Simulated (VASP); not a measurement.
# CsMgF3 (Pm-3m) in VASP: single point with HSE06

Aim: the single point of CsMgF3 with HSE06.

All numbers are computed with VASP 6.6.1; they aren't measurements. Logs are shortened: lines on timing, memory, paths and dates and some standing lists are left out, and cuts for length are marked.

### Step 1. The cell of the first run

Symmetry: Pm-3m, No. 221, cubic system. The conventional cell has a = 4.193 Å, b = 4.193 Å, c = 4.193 Å, α = 90.00°, β = 90.00°, γ = 90.00°. Cs (site symmetry m-3m) has 12 F at 2.97 Å and 8 Mg at 3.63 Å within 3.9 Å. Within 2.8 Å of Mg (site symmetry m-3m) lie 6 F at 2.10 Å. Within 2.8 Å of F (site symmetry 4/mmm) lie 2 Mg at 2.10 Å.

### Step 2. Single point, HSE06

POSCAR

```
CsMgF3
1.0
    4.1931587508      0.0000000000      0.0000000000
    0.0000000000      4.1931587508      0.0000000000
    0.0000000000      0.0000000000      4.1931587508
Cs Mg F
1 1 3
Direct
    0.0000000000      0.0000000000      0.0000000000
    0.5000000000      0.5000000000      0.5000000000
    0.0000000000      0.5000000000      0.5000000000
    0.5000000000      0.0000000000      0.5000000000
    0.5000000000      0.5000000000      0.0000000000
```

INCAR.step1

```
SYSTEM = CsMgF3
  ALGO = Normal
  EDIFF = 1E-5
  ENCUT = 520
  GGA = PE
  ISIF = 2
  ISMEAR = 0
  LASPH = .TRUE.
  LREAL = .FALSE.
  LWAVE = .TRUE.
  NBANDS = 24
  NELM = 60
  PREC = Accurate
  SIGMA = 0.01
```

INCAR.step2

```
SYSTEM = CsMgF3
  ALGO = Normal
  EDIFF = 1E-6
  ENCUT = 520
  GGA = PE
  HFSCREEN = 0.2079
  ISIF = 2
  ISMEAR = 0
  ISTART = 1
  LASPH = .TRUE.
  LCHARG = .TRUE.
  LELF = .TRUE.
  LHFCALC = .TRUE.
  LREAL = .FALSE.
  LVHAR = .TRUE.
  LWAVE = .FALSE.
  NBANDS = 24
  NELM = 60
  PREC = Accurate
  PRECFOCK = Fast
  SIGMA = 0.01
```

KPOINTS

```
k-points
0
G
  4 4 4
  0 0 0
```

Potentials or basis: VASP PAW PBE potentials, release 64 (Cs_sv, Mg, F).

Started as:

```sh
cat potpaw_PBE.64/Cs_sv/POTCAR potpaw_PBE.64/Mg/POTCAR potpaw_PBE.64/F/POTCAR > POTCAR
cp INCAR.step1 INCAR
mpirun -np 1 vasp_std > vasp.out
cp INCAR.step2 INCAR
mpirun -np 1 vasp_std > vasp.out
```

OUTCAR:

```text
SYSTEM = CsMgF3
   EDIFF = 1E-6
   ENCUT = 520
   GGA = PE
   HFSCREEN = 0.2079
   ISIF = 2
   ISMEAR = 0
   ISTART = 1
   LASPH = .TRUE.
   LHFCALC = .TRUE.
   LREAL = .FALSE.
   NELM = 60
   PREC = Accurate
   PRECFOCK = Fast

 ion  position               nearest neighbor table
   1  0.000  0.000  0.000-
   2  0.500  0.500  0.500-   3 2.10   4 2.10   5 2.10   5 2.10   4 2.10   3 2.10
   3  0.000  0.500  0.500-   2 2.10   2 2.10
   4  0.500  0.000  0.500-   2 2.10   2 2.10
   5  0.500  0.500  0.000-   2 2.10   2 2.10

  LATTYP: Found a simple cubic cell.
 ALAT       =     4.1931587508

  Lattice vectors:

 A1 = (   4.1931587508,   0.0000000000,   0.0000000000)
 A2 = (   0.0000000000,   4.1931587508,   0.0000000000)
 A3 = (   0.0000000000,   0.0000000000,   4.1931587508)

Analysis of symmetry for initial positions (statically):
=====================================================================
 Subroutine PRICEL returns:
 Original cell was already a primitive cell.

 Routine SETGRP: Setting up the symmetry group for a
 simple cubic supercell.

 Subroutine GETGRP returns: Found 48 space group operations
 (whereof 48 operations were pure point group operations)
 out of a pool of 48 trial point group operations.

The static configuration has the point symmetry O_h .

Analysis of symmetry for dynamics (positions and initial velocities):
=====================================================================
 Subroutine PRICEL returns:
 Original cell was already a primitive cell.

 Routine SETGRP: Setting up the symmetry group for a
 simple cubic supercell.

 Subroutine GETGRP returns: Found 48 space group operations
 (whereof 48 operations were pure point group operations)
 out of a pool of 48 trial point group operations.

The dynamic configuration has the point symmetry O_h .

 Subroutine INISYM returns: Found 48 space group operations
 (whereof 48 operations are pure point group operations),
 and found     1 'primitive' translations

----------------------------------------------------------------------------------------

                                     Primitive cell

  volume of cell :      73.7266

  direct lattice vectors                    reciprocal lattice vectors
     4.193158751  0.000000000  0.000000000     0.238483697  0.000000000  0.000000000
     0.000000000  4.193158751  0.000000000     0.000000000  0.238483697  0.000000000
     0.000000000  0.000000000  4.193158751     0.000000000  0.000000000  0.238483697

  length of vectors
     4.193158751  4.193158751  4.193158751     0.238483697  0.238483697  0.238483697

  position of ions in fractional coordinates (direct lattice)
     0.000000000  0.000000000  0.000000000
     0.500000000  0.500000000  0.500000000
     0.000000000  0.500000000  0.500000000
     0.500000000  0.000000000  0.500000000
     0.500000000  0.500000000  0.000000000

  ion indices of the primitive-cell ions
   primitive index   ion index
                 1           1
                 2           2
                 3           3
                 4           4
                 5           5

----------------------------------------------------------------------------------------

 KPOINTS: k-points

Automatic generation of k-mesh.
 Grid dimensions read from file:
 generate k-points for:    4    4    4

 Generating k-lattice:

  Cartesian coordinates                     Fractional coordinates (reciprocal lattice)
     0.059620924  0.000000000  0.000000000     0.250000000  0.000000000  0.000000000
     0.000000000  0.059620924  0.000000000     0.000000000  0.250000000  0.000000000
     0.000000000  0.000000000  0.059620924     0.000000000  0.000000000  0.250000000

  Length of vectors
     0.059620924  0.059620924  0.059620924

  Shift w.r.t. Gamma in fractional coordinates (k-lattice)
     0.000000000  0.000000000  0.000000000

 Subroutine IBZKPT returns following result:
 ===========================================

 Found     10 irreducible k-points:

 Following reciprocal coordinates:
            Coordinates               Weight
  0.000000  0.000000  0.000000      1.000000
  0.250000  0.000000  0.000000      6.000000
  0.500000  0.000000  0.000000      3.000000
  0.250000  0.250000  0.000000     12.000000
  0.500000  0.250000  0.000000     12.000000
  0.500000  0.500000  0.000000      3.000000
  0.250000  0.250000  0.250000      8.000000
  0.500000  0.250000  0.250000     12.000000
  0.500000  0.500000  0.250000      6.000000
  0.500000  0.500000  0.500000      1.000000
   k-points           NKPTS =     10   k-points in BZ     NKDIM =     64   number of bands    NBANDS=     24
   number of dos      NEDOS =    301   number of ions     NIONS =      5
   total plane-waves  NPLWV =  32768
   dimension x,y,z NGX =    32 NGY =   32 NGZ =   32
   dimension x,y,z NGXF=    64 NGYF=   64 NGZF=   64
   ions per type =               1   1   3
   NGX,Y,Z   is equivalent  to a cutoff of  12.69, 12.69, 12.69 a.u.
   NGXF,Y,Z  is equivalent  to a cutoff of  25.37, 25.37, 25.37 a.u.
 SYSTEM =  CsMgF3
   PREC   = accura    normal or accurate (medium, high low for compatibility)
   ISTART =      1    job   : 0-new  1-cont  2-samecut
   ICHARG =      0    charge: 1-file 2-atom 10-const
   ISPIN  =      1    spin polarized calculation?
   LNONCOLLINEAR =      F non collinear calculations
   LSORBIT =      F    spin-orbit coupling
   LASPH  =      T    aspherical Exc in radial PAW
   ENCUT  =  520.0 eV  38.22 Ry    6.18 a.u.   7.80  7.80  7.80*2*pi/ulx,y,z
   NELM   =     60;   NELMIN=  2; NELMDL=  0     # of ELM steps
   EDIFF  = 0.1E-05   stopping-criterion for ELM
   LREAL  =      F    real-space projection
   EDIFFG = 0.1E-04   stopping-criterion for IOM
   NSW    =      0    number of steps for IOM
   IBRION =     -1    ionic relax: 0-MD 1-quasi-New 2-CG
   NFREE  =      0    steps in history (QN), initial steepest desc. (CG)
   ISIF   =      2    stress and relaxation
   ISYM   =      3    0-nonsym 1-usesym 2-fastsym
   POTIM  = 0.5000    time-step for ionic-motion
   TEBEG  =    0.0;   TEEND  =   0.0 temperature during run
   PSTRESS=    0.0 pullay stress
   NELECT =      32.0000    total number of electrons
   NUPDOWN=      -1.0000    fix difference up-down
   EMIN   =  10.00;   EMAX   =-10.00  energy-range for DOS
   EFERMI =   0.00;   METHOD = LEGACY
   ISMEAR =     0;   SIGMA  =   0.01  broadening in eV -4-tet -1-fermi 0-gaus
   EFERMI_NEDOS =   21; number of points for ismear=-14 and -15
   IALGO  =     38    algorithm
   IMIX   =      1    mixing-type and parameters
     AMIX     =   0.40;   BMIX     =  1.00
     AMIX_MAG =   1.60;   BMIX_MAG =  1.00
  volume/ion in A,a.u.               =      14.75        99.51
  Fermi-wavevector in a.u.,A,eV,Ry     =   1.239510  2.342335 20.903802  1.536386
  Thomas-Fermi vector in A             =   2.373991
   LORBIT       =      0    0 simple, 1 ext, 2 COOP (PROOUT), +10 PAW based schemes
   GGA     = PE    functional components
   LHFCALC =     T    Hartree Fock is set to
   PRECFOCK=fast      Normal, Fast or Accurate (Low or Medium for compatibility)
   ENCUT4O =  -1.0   cutoff for four orbital integrals eV
   NKREDX  =     1    reduce k-point grid by
   NKREDY  =     1    reduce k-point grid by
   NKREDZ  =     1    reduce k-point grid by
   AEXX    =    0.2500 exact exchange contribution
   HFSCREEN=    0.2079 screening length (either q_TF or 0.3 A-1)
   HFSCREENC=   0.2079 screening length for correlation (either q_TF or 0.3 A-1)
   ENCUTFOCK=  -1.0 apply spherical cutoff to Coloumb kernel
   IVDW    =     0    specifies the selected vdW correction
   LEPSILON=     F    determine dielectric tensor
   LRPA    =     F    only Hartree local field effects (RPA)
 non-spin polarized calculation
 Gauss-broadening in eV      SIGMA  =   0.01
  energy-cutoff  :      520.00
  volume of cell :       73.73
 maximum number of plane-waves:      2008
 NGX is ok and might be reduce to    32
  NGX = 18; NGY = 18; NGZ = 18

 number of electron      31.9999972 magnetization

 Free energy of the ion-electron system (eV)
  ---------------------------------------------------
  ext. energy  EPLUGINS =         0.00000000
  ---------------------------------------------------
  free energy    TOTEN  =       -28.69915715 eV

  energy without entropy =      -28.69915715  energy(sigma->0) =      -28.69915715

 E-fermi :  -2.2577     XC(G=0):  -8.0990

 val. band max:       -2.3922610312   @ k =   0.0000   0.0000   0.0000
 cond. band min:       6.6403238209   @ k =   0.0000   0.0000   0.0000
 fundamental gap:      9.0325848521
 Fermi energy:        -2.2577311350

 k-point     1 :       0.0000    0.0000    0.0000
  band No.  band energies     occupation
      1     -24.2073      2.00000
      2     -23.5699      2.00000
      3     -23.5699      2.00000
      4     -19.6767      2.00000
      5      -6.5664      2.00000
      6      -6.5664      2.00000
[... 16 lines left out ...]
     23      13.1987      0.00000
     24      15.7813      0.00000

 k-point     2 :       0.2500    0.0000    0.0000
  band No.  band energies     occupation
      1     -24.1056      2.00000
      2     -23.6365      2.00000
      3     -23.5675      2.00000
      4     -19.7217      2.00000
      5      -6.3482      2.00000
      6      -6.3030      2.00000
[... 16 lines left out ...]
     23      12.9502      0.00000
     24      16.0733      0.00000

 k-point     3 :       0.5000    0.0000    0.0000
  band No.  band energies     occupation
      1     -23.9377      2.00000
      2     -23.7688      2.00000
      3     -23.5644      2.00000
      4     -19.7665      2.00000
      5      -6.0471      2.00000
      6      -5.8940      2.00000
[... 16 lines left out ...]
     23      14.4549      0.00000
     24      14.8966      0.00000
[... 136 lines left out ...]
 k-point     9 :       0.5000    0.5000    0.2500
  band No.  band energies     occupation
      1     -23.7285      2.00000
      2     -23.7192      2.00000
      3     -23.7192      2.00000
      4     -19.7436      2.00000
      5      -6.9656      2.00000
      6      -6.9656      2.00000
[... 16 lines left out ...]
     23      14.7611      0.00000
     24      14.7611      0.00000

 k-point    10 :       0.5000    0.5000    0.5000
  band No.  band energies     occupation
      1     -23.7131      2.00000
      2     -23.7131      2.00000
      3     -23.7131      2.00000
      4     -19.7005      2.00000
      5      -7.2472      2.00000
      6      -7.2472      2.00000
[... 16 lines left out ...]
     23      15.8575      0.00000
     24      15.8575      0.00000

------------------------ aborting loop because EDIFF is reached ----------------------------------------

  FORCE on cell =-STRESS in cart. coord.  units (eV):
  Direction    XX          YY          ZZ          XY          YZ          ZX
  --------------------------------------------------------------------------------------
  -------------------------------------------------------------------------------------
  Total        0.2809025      0.2809025      0.2809025     -0.0000000      0.0000000     -0.0000000
  in kB        6.1043906      6.1043906      6.1043906     -0.0000000      0.0000000     -0.0000000
  external PRESSURE =       6.1043906 kB  Pullay stress =       0.0000000 kB

 VOLUME and BASIS-vectors are now :
 -----------------------------------------------------------------------------
  energy-cutoff  :      520.00
  volume of cell :       73.73
      direct lattice vectors                 reciprocal lattice vectors
     4.193158751  0.000000000  0.000000000     0.238483697  0.000000000  0.000000000
     0.000000000  4.193158751  0.000000000     0.000000000  0.238483697  0.000000000
     0.000000000  0.000000000  4.193158751     0.000000000  0.000000000  0.238483697

 POSITION                                       TOTAL-FORCE (eV/Angst)
 -----------------------------------------------------------------------------------
      0.00000      0.00000      0.00000         0.000000      0.000000      0.000000
      2.09658      2.09658      2.09658         0.000000      0.000000      0.000000
      0.00000      2.09658      2.09658         0.000000      0.000000      0.000000
      2.09658      0.00000      2.09658         0.000000      0.000000      0.000000
      2.09658      2.09658      0.00000         0.000000      0.000000      0.000000
 -----------------------------------------------------------------------------------
    total drift:                               -0.000009     -0.000008     -0.000008

  FREE ENERGIE OF THE ION-ELECTRON SYSTEM (eV)
  ---------------------------------------------------
  free  energy   TOTEN  =       -28.6991571484 eV

  energy  without entropy=      -28.6991571484  energy(sigma->0) =      -28.69915715
```

Run time: 28 min. Hardware: 1 thread of AMD EPYC 7R13, shared host; peak memory 0.3 GiB.

What came out:

```
Free energy            : -28.6992 eV
Pressure               : 0.6 GPa
Band gap on the k mesh : 9.03 eV
```

Caveat: the PAW data sets were made with another functional, which shifts forces and pressure a little; spin-orbit coupling is left out, which moves the levels of the heavy elements.
